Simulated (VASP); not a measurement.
# LaZn (Pm-3m) in VASP: notebook, part 2 of 2

VASP 6.6.1. Earlier steps stand in the parts before.

### 3 Single point, PBE (cell and atoms relaxed tightly for response)

The input, INCAR:

```
SYSTEM = LaZn
  PREC = Accurate
  ENCUT = 520
  EDIFF = 1E-6
  ISMEAR = -1
  SIGMA = 0.15
  LREAL = .False.
  LASPH = .True.
  NELM = 100
  ALGO = Fast
  ISIF = 2
  LWAVE = .False.
  LCHARG = .True.
  GGA = PE
  LELF = .True.
  LVHAR = .True.
  NBANDS = 18
```

The input, KPOINTS:

```
regular mesh
0
Gamma
  12 12 12
  0 0 0
```

The input, POSCAR:

```
LaZn
1.0
    3.7690549127      0.0000000000      0.0000000000
    0.0000000000      3.7690549127      0.0000000000
    0.0000000000      0.0000000000      3.7690549127
La Zn
1 1
Direct
    0.5000000000      0.5000000000      0.5000000000
    0.0000000000      0.0000000000      0.0000000000
```

Potentials or basis: VASP PAW PBE potentials, release 64 (La, Zn).

Launch:

```
cat potpaw_PBE.64/La/POTCAR potpaw_PBE.64/Zn/POTCAR > POTCAR
mpirun -np 1 vasp_std > vasp.out
```

OUTCAR:

```text
SYSTEM = LaZn
   PREC = Accurate
   ENCUT = 520
   EDIFF = 1E-6
   ISMEAR = -1
   LREAL = .False.
   LASPH = .True.
   NELM = 100
   ISIF = 2
   GGA = PE

 ion  position               nearest neighbor table
   1  0.500  0.500  0.500-   2 3.26   2 3.26   2 3.26   2 3.26   2 3.26   2 3.26   2 3.26   2 3.26

   2  0.000  0.000  0.000-   1 3.26   1 3.26   1 3.26   1 3.26   1 3.26   1 3.26   1 3.26   1 3.26

  LATTYP: Found a simple cubic cell.
 ALAT       =     3.7690549127

  Lattice vectors:

 A1 = (   3.7690549127,   0.0000000000,   0.0000000000)
 A2 = (   0.0000000000,   3.7690549127,   0.0000000000)
 A3 = (   0.0000000000,   0.0000000000,   3.7690549127)

Analysis of symmetry for initial positions (statically):
=====================================================================
 Subroutine PRICEL returns:
 Original cell was already a primitive cell.

 Routine SETGRP: Setting up the symmetry group for a
 simple cubic supercell.

 Subroutine GETGRP returns: Found 48 space group operations
 (whereof 48 operations were pure point group operations)
 out of a pool of 48 trial point group operations.

The static configuration has the point symmetry O_h .

Analysis of symmetry for dynamics (positions and initial velocities):
=====================================================================
 Subroutine PRICEL returns:
 Original cell was already a primitive cell.

 Routine SETGRP: Setting up the symmetry group for a
 simple cubic supercell.

 Subroutine GETGRP returns: Found 48 space group operations
 (whereof 48 operations were pure point group operations)
 out of a pool of 48 trial point group operations.

The dynamic configuration has the point symmetry O_h .

 Subroutine INISYM returns: Found 48 space group operations
 (whereof 48 operations are pure point group operations),
[... 105 lines left out ...]
   TEBEG  =    0.0;   TEEND  =   0.0 temperature during run
   PSTRESS=    0.0 pullay stress
   NELECT =      23.0000    total number of electrons
   NUPDOWN=      -1.0000    fix difference up-down
   EMIN   =  10.00;   EMAX   =-10.00  energy-range for DOS
   EFERMI =   0.00;   METHOD = LEGACY
   ISMEAR =    -1;   SIGMA  =   0.15  broadening in eV -4-tet -1-fermi 0-gaus
   EFERMI_NEDOS =   21; number of points for ismear=-14 and -15
   IALGO  =     68    algorithm
   IMIX   =      4    mixing-type and parameters
     AMIX     =   0.40;   BMIX     =  1.00
     AMIX_MAG =   1.60;   BMIX_MAG =  1.00
  volume/ion in A,a.u.               =      26.77       180.66
  Fermi-wavevector in a.u.,A,eV,Ry     =   1.235241  2.334267 20.760041  1.525820
  Thomas-Fermi vector in A             =   2.369898
   LORBIT       =      0    0 simple, 1 ext, 2 COOP (PROOUT), +10 PAW based schemes
   GGA     = PE    functional components
   LHFCALC =     F    Hartree Fock is set to
   AEXX    =    0.0000 exact exchange contribution
   IVDW    =     0    specifies the selected vdW correction
   LEPSILON=     F    determine dielectric tensor
   LRPA    =     F    only Hartree local field effects (RPA)
 non-spin polarized calculation
 RMM-DIIS sequential band-by-band and
  energy-cutoff  :      520.00
  volume of cell :       53.54
 maximum number of plane-waves:      1472
   NGX = 15   NGY = 15   NGZ = 15

 number of electron      23.0000023 magnetization

 Free energy of the ion-electron system (eV)
  ---------------------------------------------------
  ext. energy  EPLUGINS =         0.00000000
  ---------------------------------------------------
  free energy    TOTEN  =        -6.71393480 eV

  energy without entropy =       -6.56812322  energy(sigma->0) =       -6.64102901

 E-fermi :   6.1233     XC(G=0): -10.0555

 val. band max:        6.0972026852   @ k =   0.3333   0.0000   0.0000
 cond. band min:       6.1414652232   @ k =   0.1667   0.1667   0.0000
 fundamental gap:      0.0442625380
 Fermi energy:         6.1233204909

 k-point     1 :       0.0000    0.0000    0.0000
  band No.  band energies     occupation
      1     -26.7134      2.00000
      2     -10.1068      2.00000
      3     -10.1068      2.00000
      4     -10.1068      2.00000
      5      -0.8929      2.00000
      6      -0.8929      2.00000
[... 481 lines left out ...]
      5      -0.8460      2.00000
      6      -0.8314      2.00000
[... 10 lines left out ...]
     17       8.2138      0.00000
     18       8.3198      0.00000

 [... further k-points ...]
[... 5 lines left out ...]
  --------------------------------------------------------------------------------------
  -------------------------------------------------------------------------------------
  Total        0.0654782      0.0654782      0.0654782      0.0000000     -0.0000000      0.0000000
  in kB        1.9593394      1.9593394      1.9593394      0.0000000     -0.0000000      0.0000000
  external PRESSURE =       1.9593394 kB  Pullay stress =       0.0000000 kB

 VOLUME and BASIS-vectors are now :
 -----------------------------------------------------------------------------
  energy-cutoff  :      520.00
  volume of cell :       53.54
      direct lattice vectors                 reciprocal lattice vectors
     3.769054913  0.000000000  0.000000000     0.265318501  0.000000000  0.000000000
     0.000000000  3.769054913  0.000000000     0.000000000  0.265318501  0.000000000
     0.000000000  0.000000000  3.769054913     0.000000000  0.000000000  0.265318501

 POSITION                                       TOTAL-FORCE (eV/Angst)
 -----------------------------------------------------------------------------------
      1.88453      1.88453      1.88453         0.000000      0.000000      0.000000
      0.00000      0.00000      0.00000         0.000000      0.000000      0.000000
 -----------------------------------------------------------------------------------
    total drift:                               -0.000000      0.000000      0.000000

  FREE ENERGIE OF THE ION-ELECTRON SYSTEM (eV)
  ---------------------------------------------------
  free  energy   TOTEN  =        -6.7139347982 eV

  energy  without entropy=       -6.5681232151  energy(sigma->0) =       -6.64102901
```

OSZICAR:

```text
N       E                     dE             d eps       ncg     rms          rms(c)
DAV:   1     0.169143356846E+03    0.16914E+03   -0.97067E+03  3120   0.191E+03
DAV:   2     0.131715407733E+02   -0.15597E+03   -0.15091E+03  3856   0.277E+02
DAV:   3    -0.560656543390E+01   -0.18778E+02   -0.17976E+02  4160   0.113E+02
[... 20 lines left out ...]
RMM:  24    -0.671393077715E+01   -0.22585E-05   -0.36334E-05  4209   0.421E-02    0.418E-02
RMM:  25    -0.671393299339E+01   -0.22162E-05   -0.23024E-05  3792   0.354E-02    0.417E-02
RMM:  26    -0.671393419970E+01   -0.12063E-05   -0.14542E-05  3608   0.252E-02    0.413E-02
RMM:  27    -0.671393424194E+01   -0.42245E-07   -0.10929E-05  3486   0.241E-02    0.413E-02
RMM:  28    -0.671393479819E+01   -0.55625E-06   -0.81846E-06  3385   0.204E-02
   1 F= -.67139348E+01 E0= -.66410290E+01  d E =-.145812E+00
```

Wall time 2 min (1 thread of Intel Xeon Platinum 8488C (Sapphire Rapids), shared host); peak memory 0.24 GiB.

Results:

```yaml
Free_energy: -6.7139 eV
Pressure: 0.2 GPa
Band_gap_on_the_k_mesh: none (metal or under the smearing width)
```

Spin-orbit coupling is left out, which matters for the levels of La.
